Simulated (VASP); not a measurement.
# P on the B site in a supercell of LaB6, part 2 of 4

Aim: the formation energy and local structure of P on the B site in LaB6. The start is a cell from a database of measured crystal structures.

VASP 6.6.1, plane waves and PAW; the level of theory is named at each step.

So far. Step 2 (The host at zero pressure): The run ended after 3 ionic steps, 0.021 eV below its first step, once forces and stress met EDIFFG = -0.02.

## (3) The supercell without the defect

Level of this step: r2SCAN; plane waves and PAW (La, B) (VASP).

System of this step: LaB6. The structure is cubic, space group Pm-3m (No. 221). The conventional cell has a = 4.153 Å, b = 4.153 Å, c = 4.153 Å, α = 90.00°, β = 90.00°, γ = 90.00°. La has 24 B at 3.05 Å nearest. Nearest to B lie 6 B at 1.66 to 2.49 Å and 4 La at 3.05 Å. Farther neighbours are not listed.

The same cell, mesh and cutoff without the defect give the energy to subtract and, in a gapped host, the band edges to count from, so that most errors cancel.

Contents of INCAR:

```
SYSTEM = LaB6
PREC = Normal
ENCUT = 320
EDIFF = 1E-05
NELM = 120
ISMEAR = 1
SIGMA = 0.2
LREAL = Auto
ALGO = Normal
METAGGA = R2SCAN
LASPH = .TRUE.
NBANDS = 80
LORBIT = 11
LWAVE = .FALSE.
LCHARG = .FALSE.
KPAR = 4
```

Contents of POSCAR:

```
LaB6
1.0
   -4.1530631986      4.1530631986      4.1530631986
    4.1530631986     -4.1530631986      4.1530631986
    4.1530631986      4.1530631986     -4.1530631986
La B
4 24
Direct
    0.0000000000      0.0000000000      0.0000000000
    0.5000000000      0.5000000000      0.0000000000
    0.5000000000      0.0000000000      0.5000000000
    0.0000000000      0.5000000000      0.5000000000
    0.6500047158      0.6500047158      0.5000000000
    0.1500047158      0.1500047158      0.5000000000
    0.1500047157      0.6500047158      0.0000000000
    0.6500047158      0.1500047158      0.0000000000
    0.3499952843      0.3499952842      0.5000000000
    0.8499952842      0.8499952842      0.5000000000
    0.8499952842      0.3499952842      0.0000000000
    0.3499952843      0.8499952842      0.0000000000
    0.6500047158      0.5000000000      0.6500047158
    0.1500047158      0.0000000000      0.6500047158
    0.1500047158      0.5000000000      0.1500047158
    0.6500047158      0.0000000000      0.1500047158
    0.5000000000      0.6500047158      0.6500047158
    0.0000000000      0.1500047158      0.6500047158
    0.0000000000      0.6500047158      0.1500047158
    0.5000000000      0.1500047158      0.1500047158
    0.3499952843      0.5000000000      0.3499952842
    0.8499952842      0.0000000000      0.3499952842
    0.8499952843      0.5000000000      0.8499952842
    0.3499952843      0.0000000000      0.8499952842
    0.5000000000      0.3499952842      0.3499952842
    0.0000000000      0.8499952842      0.3499952842
    0.0000000000      0.3499952842      0.8499952842
    0.5000000000      0.8499952842      0.8499952842
```

Contents of KPOINTS:

```
Automatic mesh
0
Gamma
4 4 4
0 0 0
```

Potentials, in the order of the species: La and B (PBE family, release 64).

Run with:

```sh
$ mpirun -np 4 vasp_std
```

Log:

```text
[banner, memory and clock lines left out]
running    4 mpi-ranks, on    1 nodes
 distrk:  each k-point on    1 cores,    4 groups
 distr:  one band on    1 cores,    1 groups

 POSCAR found type information on POSCAR LaB
 POSCAR found :  2 types and      28 ions
 [... a notice as in an earlier step ...]

 LDA part: xc-table for (None), standard interpolation
 POSCAR, INCAR and KPOINTS ok, starting setup
 FFT: planning ... GRIDC
 FFT: planning ... GRID_SOFT
 FFT: planning ... GRID
 WAVECAR not read
 entering main loop
       N       E                     dE             d eps       ncg     rms          rms(c)
DAV:   1     0.959841014969E+03    0.95984E+03   -0.30480E+04  1288   0.127E+03
DAV:   2    -0.259816865096E+02   -0.98582E+03   -0.89457E+03  1552   0.344E+02
DAV:   3    -0.318589973520E+03   -0.29261E+03   -0.28003E+03  1896   0.171E+02
DAV:   4    -0.348442233459E+03   -0.29852E+02   -0.29116E+02  2232   0.823E+01
DAV:   5    -0.350572799597E+03   -0.21306E+01   -0.21116E+01  2440   0.221E+01    0.190E+01
DAV:   6    -0.313318839768E+03    0.37254E+02   -0.30386E+01  2048   0.218E+01    0.106E+01
DAV:   7    -0.312651388725E+03    0.66745E+00   -0.25828E+01  2144   0.169E+01    0.375E+00
DAV:   8    -0.312887287315E+03   -0.23590E+00   -0.10524E+01  2248   0.181E+01    0.315E+00
DAV:   9    -0.312615644002E+03    0.27164E+00   -0.83931E-01  2296   0.492E+00    0.138E+00
DAV:  10    -0.312534198445E+03    0.81446E-01   -0.67275E-01  2168   0.333E+00    0.429E-01
DAV:  11    -0.312551202266E+03   -0.17004E-01   -0.12966E-01  2368   0.178E+00    0.427E-01
DAV:  12    -0.312547769996E+03    0.34323E-02   -0.21756E-02  2304   0.929E-01    0.272E-01
DAV:  13    -0.312544771671E+03    0.29983E-02   -0.20885E-02  2152   0.480E-01    0.593E-02
DAV:  14    -0.312544924617E+03   -0.15295E-03   -0.28424E-03  2344   0.271E-01    0.181E-02
DAV:  15    -0.312544933195E+03   -0.85787E-05   -0.23947E-04  2344   0.823E-02    0.914E-03
DAV:  16    -0.312544942884E+03   -0.96885E-05   -0.47886E-05  1624   0.379E-02
   1 F= -.31254494E+03 E0= -.31253739E+03  d E =-.226734E-01
```

The job ended after 32 s (4 MPI ranks of Intel Xeon 6975P-C (Granite Rapids), shared host; peak memory 0.88 GiB).

OUTCAR, selected parts (step 3):

```text
  LATTYP: Found a body centered cubic cell.
 ALAT       =     8.3061263972

The static configuration has the point symmetry O_h .

 Found      8 irreducible k-points:

   k-points           NKPTS =      8   k-points in BZ     NKDIM =      8   number of bands    NBANDS=     80

   dimension x,y,z NGX =    32 NGY =   32 NGZ =   32
   dimension x,y,z NGXF=    64 NGYF=   64 NGZF=   64

   ENCUT  =  320.0 eV  23.52 Ry    4.85 a.u.  10.49 10.49 10.49*2*pi/ulx,y,z

   NELECT =     116.0000    total number of electrons

 E-fermi :   8.6977

 k-point     1 :       0.0000    0.0000    0.0000
  band No.  band energies     occupation
    ...
     52       5.6649      2.00000
     53       5.6649      2.00000
     54       6.7540      2.00000
     55       6.7540      2.00000
     56       6.7540      2.00000
     57       9.0143     -0.04773
     58       9.0143     -0.04772
     59       9.0143     -0.04772
     60       9.9339     -0.00000
     61       9.9339     -0.00000
    ...

 k-point     2 :       0.2500    0.0000    0.0000
  band No.  band energies     occupation
    ...
     52       5.7709      2.00000
     53       5.7709      2.00000
     54       5.8255      2.00000
     55       5.9758      2.00000
     56       6.7676      2.00000
     57       8.7729      0.41087
     58       8.8810     -0.02824
     59       9.3342     -0.00007
     60       9.3696     -0.00002
     61       9.4936     -0.00000
    ...

  Total       -1.8580499     -1.8580499     -1.8580499      0.0000000     -0.0000000      0.0000000
  in kB      -10.3896842    -10.3896842    -10.3896842      0.0000000     -0.0000000      0.0000000
  external PRESSURE =     -10.3896842 kB  Pullay stress =       0.0000000 kB

  energy-cutoff  :      320.00
  volume of cell :      286.53
      direct lattice vectors                 reciprocal lattice vectors
    -4.153063199  4.153063199  4.153063199     0.000000000  0.120393063  0.120393063
     4.153063199 -4.153063199  4.153063199     0.120393063  0.000000000  0.120393063
     4.153063199  4.153063199 -4.153063199     0.120393063  0.120393063  0.000000000

 POSITION                                       TOTAL-FORCE (eV/Angst)
 -----------------------------------------------------------------------------------
      0.00000      0.00000      0.00000         0.000000      0.000000     -0.000000
      0.00000      0.00000      4.15306         0.000000      0.000000     -0.000000
      0.00000      4.15306      0.00000         0.000000      0.000000     -0.000000
      4.15306      0.00000      0.00000         0.000000      0.000000     -0.000000
      2.07653      2.07653      3.32249         0.000000      0.000000      0.003960
      2.07653      2.07653     -0.83057         0.000000      0.000000      0.003960
      2.07653     -2.07653      3.32249         0.000000      0.000000      0.003960
     -2.07653      2.07653      3.32249         0.000000      0.000000      0.003960
      2.07653      2.07653      0.83057         0.000000      0.000000     -0.003960
      2.07653      2.07653      4.98364         0.000000      0.000000     -0.003960
     -2.07653      2.07653      4.98364         0.000000      0.000000     -0.003960
      2.07653     -2.07653      4.98364         0.000000      0.000000     -0.003960
      2.07653      3.32249      2.07653         0.000000      0.003960     -0.000000
      2.07653      3.32249     -2.07653         0.000000      0.003960     -0.000000
      2.07653     -0.83057      2.07653         0.000000      0.003960     -0.000000
     -2.07653      3.32249      2.07653         0.000000      0.003960     -0.000000
      3.32249      2.07653      2.07653         0.003960      0.000000     -0.000000
      3.32249      2.07653     -2.07653         0.003960      0.000000     -0.000000
      3.32249     -2.07653      2.07653         0.003960      0.000000     -0.000000
     -0.83057      2.07653      2.07653         0.003960      0.000000     -0.000000
      2.07653      0.83057      2.07653         0.000000     -0.003960     -0.000000
     -2.07653      4.98364      2.07653         0.000000     -0.003960     -0.000000
      2.07653      4.98364      2.07653         0.000000     -0.003960     -0.000000
      2.07653      4.98364     -2.07653         0.000000     -0.003960     -0.000000
      0.83057      2.07653      2.07653        -0.003960      0.000000     -0.000000
      4.98364     -2.07653      2.07653        -0.003960      0.000000     -0.000000
      4.98364      2.07653     -2.07653        -0.003960      0.000000     -0.000000
      4.98364      2.07653      2.07653        -0.003960      0.000000     -0.000000
 -----------------------------------------------------------------------------------
    total drift:                                0.000000     -0.000000     -0.000000

  FREE ENERGIE OF THE ION-ELECTRON SYSTEM (eV)
  ---------------------------------------------------
  free  energy   TOTEN  =      -312.5449428839 eV

  energy  without entropy=     -312.5222694874  energy(sigma->0) =     -312.53738509

 total charge
# of ion       s       p       d       f       tot
--------------------------------------------------
    1        1.972   5.689   0.617   0.208   8.486
    2        1.972   5.689   0.617   0.208   8.486
    3        1.972   5.689   0.617   0.208   8.486
    4        1.972   5.689   0.617   0.208   8.486
    5        0.713   1.370   0.000   0.000   2.083
    6        0.713   1.370   0.000   0.000   2.083
    7        0.713   1.370   0.000   0.000   2.083
    8        0.713   1.370   0.000   0.000   2.083
    9        0.713   1.370   0.000   0.000   2.083
   10        0.713   1.370   0.000   0.000   2.083
   11        0.713   1.370   0.000   0.000   2.083
   12        0.713   1.370   0.000   0.000   2.083
   13        0.713   1.370   0.000   0.000   2.083
   14        0.713   1.370   0.000   0.000   2.083
   15        0.713   1.370   0.000   0.000   2.083
   16        0.713   1.370   0.000   0.000   2.083
   17        0.713   1.370   0.000   0.000   2.083
   18        0.713   1.370   0.000   0.000   2.083
   19        0.713   1.370   0.000   0.000   2.083
   20        0.713   1.370   0.000   0.000   2.083
   21        0.713   1.370   0.000   0.000   2.083
   22        0.713   1.370   0.000   0.000   2.083
   23        0.713   1.370   0.000   0.000   2.083
   24        0.713   1.370   0.000   0.000   2.083
   25        0.713   1.370   0.000   0.000   2.083
   26        0.713   1.370   0.000   0.000   2.083
   27        0.713   1.370   0.000   0.000   2.083
   28        0.713   1.370   0.000   0.000   2.083
--------------------------------------------------
tot         24.998  55.626   2.469   0.832  83.925

[... 1 part as in an earlier step ...]

[... 7 further parts left out ...]
```

This step gave:

```yaml
electronic_cycles: 16
electrons: 116
free_energy_toten: -312.5449 eV
energy_at_zero_smearing: -312.5374 eV
fermi_energy: 8.698 eV
```

At this cutoff and mesh the cell shows a pressure of -1.0 GPa, where the relaxation had removed it: an error of the smaller basis, which host and defect cells share.

The host is treated as a metal, as its relaxation found a gap under 0.3 eV or none, and only the neutral defect is run.

## (4) Reference P

This step: r2SCAN; plane waves and PAW (P) (VASP 6.6.1).

System of this step: P. It takes space group Cmce (No. 64, orthorhombic). The conventional cell has a = 3.295 Å, b = 10.930 Å, c = 4.544 Å, α = 90.00°, β = 90.00°, γ = 90.00°. Nearest to P lie 3 P at 2.20 to 2.25 Å.

The reference for P is its crystal, relaxed at the cutoff of the large cell.

Contents of INCAR:

```
SYSTEM = P
PREC = Normal
ENCUT = 320
EDIFF = 1E-05
NELM = 120
ISMEAR = 0
SIGMA = 0.1
LREAL = Auto
ALGO = Normal
METAGGA = R2SCAN
LASPH = .TRUE.
NBANDS = 16
LORBIT = 11
LWAVE = .FALSE.
LCHARG = .FALSE.
KPAR = 4
IBRION = 2
NSW = 25
ISIF = 3
EDIFFG = -0.02
POTIM = 0.4
```

Contents of POSCAR:

```
P
1.0
    1.6477431241     -5.4650377251      0.0000000000
    1.6477431241      5.4650377251      0.0000000000
    0.0000000000      0.0000000000      4.5436355900
P
4
Direct
    0.4041431300      0.5958568700      0.9111848300
    0.5958568700      0.4041431300      0.0888151700
    0.0958568700      0.9041431300      0.4111848300
    0.9041431300      0.0958568700      0.5888151700
```

Contents of KPOINTS:

```
Automatic mesh
0
Gamma
8 8 6
0 0 0
```

PAW data sets: P (PBE family, release 64).

Run with:

```sh
$ mpirun -np 4 vasp_std
```

Log:

```text
[banner, memory and clock lines left out]
running    4 mpi-ranks, on    1 nodes
 distrk:  each k-point on    1 cores,    4 groups
 distr:  one band on    1 cores,    1 groups

 POSCAR found type information on POSCAR P
 POSCAR found :  1 types and       4 ions
|                                                                             |
|               ----> ADVICE to this user running VASP <----                  |
|                                                                             |
|     You have a (more or less) 'small supercell' and for smaller cells       |
|     it is recommended to use the reciprocal-space projection scheme!        |
|     The real-space optimization is not efficient for small cells and it     |
|     is also less accurate ...                                               |
|     Therefore, set LREAL=.FALSE. in the INCAR file.                         |
|                                                                             |

 [... a notice as in an earlier step ...]

 LDA part: xc-table for (None), standard interpolation
 POSCAR, INCAR and KPOINTS ok, starting setup
 FFT: planning ... GRIDC
 FFT: planning ... GRID_SOFT
 FFT: planning ... GRID
 WAVECAR not read
 entering main loop
       N       E                     dE             d eps       ncg     rms          rms(c)
DAV:   1     0.325884920885E+02    0.32588E+02   -0.65923E+03  2688   0.739E+02
DAV:   2    -0.369115368441E+02   -0.69500E+02   -0.66746E+02  3672   0.147E+02
DAV:   3    -0.397131002164E+02   -0.28016E+01   -0.27934E+01  3648   0.325E+01
DAV:   4    -0.397412454587E+02   -0.28145E-01   -0.28139E-01  3400   0.379E+00
DAV:   5    -0.397418269678E+02   -0.58151E-03   -0.58146E-03  3728   0.493E-01    0.115E+01
DAV:   6    -0.358961498195E+02    0.38457E+01   -0.45253E-01  3064   0.470E+00    0.768E+00
DAV:   7    -0.359188496920E+02   -0.22700E-01   -0.17747E-01  3304   0.264E+00    0.102E+00
DAV:   8    -0.359145691599E+02    0.42805E-02   -0.13809E-02  3184   0.740E-01    0.312E-01
DAV:   9    -0.359148649512E+02   -0.29579E-03   -0.10292E-03  3712   0.201E-01    0.947E-02
DAV:  10    -0.359149159612E+02   -0.51010E-04   -0.86337E-05  3320   0.626E-02    0.468E-02
DAV:  11    -0.359149342758E+02   -0.18315E-04   -0.30898E-05  3160   0.458E-02    0.116E-02
DAV:  12    -0.359149357833E+02   -0.15075E-05   -0.10660E-06  1784   0.747E-03
   1 F= -.35914936E+02 E0= -.35914907E+02  d E =-.359149E+02
 curvature:   0.00 expect dE= 0.000E+00 dE for cont linesearch  0.000E+00
 trial: gam= 0.00000 g(F)=  0.341E-04 g(S)=  0.170E-03 ort = 0.000E+00 (trialstep = 0.100E+01)
 search vector abs. value=  0.204E-03
 bond charge predicted
       N       E                     dE             d eps       ncg     rms          rms(c)
DAV:   1    -0.359150391183E+02   -0.10484E-03   -0.71896E-03  3352   0.481E-01    0.904E-02
DAV:   2    -0.359150275161E+02    0.11602E-04   -0.47369E-04  3528   0.135E-01    0.414E-02
DAV:   3    -0.359149979486E+02    0.29568E-04   -0.30260E-05  3056   0.362E-02    0.192E-02
DAV:   4    -0.359149926042E+02    0.53444E-05   -0.23655E-05  2152   0.300E-02
   2 F= -.35914993E+02 E0= -.35914955E+02  d E =-.568209E-04
 trial-energy change:   -0.000057  1 .order   -0.000051   -0.000204    0.000103
 step:   0.6649(harm=  0.6649)  dis= 0.00035  next Energy=   -35.915004 (dE=-0.679E-04)
 reached required accuracy - stopping structural energy minimisation
```

Elapsed: 21 s, on 4 MPI ranks; peak memory 0.58 GiB.

OUTCAR, selected parts (step 4):

```text
  LATTYP: Found a base centered orthorhombic cell.
 ALAT       =     3.2954862482
 B/A-ratio  =     3.3166806435
 C/A-ratio  =     1.3787451222

 Subroutine GETGRP returns: Found  8 space group operations
 (whereof  4 operations were pure point group operations)

The static configuration has the point symmetry C_2h.
 The point group associated with its full space group is D_2h.

 Found     84 irreducible k-points:

   k-points           NKPTS =     84   k-points in BZ     NKDIM =     84   number of bands    NBANDS=     16

   dimension x,y,z NGX =    28 NGY =   28 NGZ =   20
   dimension x,y,z NGXF=    56 NGYF=   56 NGZF=   40

   ENCUT  =  320.0 eV  23.52 Ry    4.85 a.u.   8.33  8.33  6.63*2*pi/ulx,y,z

   NELECT =      20.0000    total number of electrons

 E-fermi :   5.9303

 k-point     1 :       0.0000    0.0000    0.0000
  band No.  band energies     occupation
    ...
      6       0.7114      2.00000
      7       1.4758      2.00000
      8       2.8866      2.00000
      9       3.0346      2.00000
     10       4.5284      2.00000
     11       6.4864      0.00000
     12       7.0751      0.00000
     13       7.9731      0.00000
     14       8.8363      0.00000
     15      11.5507      0.00000
    ...

 k-point     2 :       0.1250    0.0000    0.0000
  band No.  band energies     occupation
    ...
      6       0.5536      2.00000
      7       0.8551      2.00000
      8       2.2921      2.00000
      9       2.9739      2.00000
     10       4.6285      2.00000
     11       6.6914      0.00000
     12       7.9773      0.00000
     13       8.5324      0.00000
     14       9.3649      0.00000
     15      10.5185      0.00000
    ...

  Total        0.0401982     -0.0093497      0.0363253      0.0000000     -0.0000000      0.0000000
  in kB        0.7878558     -0.1832473      0.7119493      0.0000000     -0.0000000      0.0000000
  external PRESSURE =       0.4388526 kB  Pullay stress =       0.0000000 kB

  energy-cutoff  :      320.00
  volume of cell :       81.75
      direct lattice vectors                 reciprocal lattice vectors
     1.646104688 -5.468074475  0.000000000     0.303747388 -0.091439867  0.000000000
     1.646104688  5.468074475  0.000000000     0.303747388  0.091439867  0.000000000
     0.000000000  0.000000000  4.540974901     0.000000000  0.000000000  0.220217029

 POSITION                                       TOTAL-FORCE (eV/Angst)
 -----------------------------------------------------------------------------------
      1.64610      1.04852      4.13714         0.000000     -0.009025      0.013458
      1.64610     -1.04852      0.40384         0.000000      0.009025     -0.013458
      1.64610      4.41955      1.86665         0.000000      0.009025      0.013458
      1.64610     -4.41955      2.67432         0.000000     -0.009025     -0.013458
 -----------------------------------------------------------------------------------
    total drift:                               -0.000000     -0.000000     -0.000000

  FREE ENERGIE OF THE ION-ELECTRON SYSTEM (eV)
  ---------------------------------------------------
  free  energy   TOTEN  =       -35.9149926042 eV

  energy  without entropy=      -35.9149180787  energy(sigma->0) =      -35.91495534

 total charge
# of ion       s       p       d       tot
------------------------------------------
    1        1.069   1.403   0.000   2.472
    2        1.069   1.403   0.000   2.472
    3        1.069   1.403   0.000   2.472
    4        1.069   1.403   0.000   2.472
--------------------------------------------------
tot          4.277   5.613   0.000   9.890

[... 1 part as in an earlier step ...]

[... 7 further parts left out ...]
```

The gap is read on the k-mesh alone, so it is an upper bound where the band edges lie off the mesh. The run keeps the 8 symmetry operations of its start, so it cannot find a distortion of lower symmetry.

Little changed from the start: no atom moved by 0.005 Å and no cell edge by 0.1 %.

Numbers from this step:

```
electrons                      : 20
free energy (TOTEN)            : -35.91 eV
Fermi energy                   : 5.930 eV
metallic                       : no
gap on the k-mesh              : 0.2342 eV
least direct gap on the k-mesh : 0.2342 eV
```

The run ended after 2 ionic steps, 0.000 eV below its first step, once forces and stress met EDIFFG = -0.02.

Energy at zero smearing: -35.91496 eV.

(Part 2 of 4 ends here.)

[Lines on the potential files, build, host, timing and source positions are cut from VASP's logs without a mark.]

[Logs are printed without paths, hosts, clocks, repeated set-up lines and the standing remarks that a program may print on its own settings, such as how far it seeks lower states.]

[Hosts, paths, dates, database ids (printed as entryN), source tags and the programs' standing remarks are cut or masked in the printed files.]

[Runs that stopped without an error message from VASP are left out.]

[In band tables of VASP the shares of atoms and orbitals are scaled to a sum of 1 inside the atoms' spheres.]
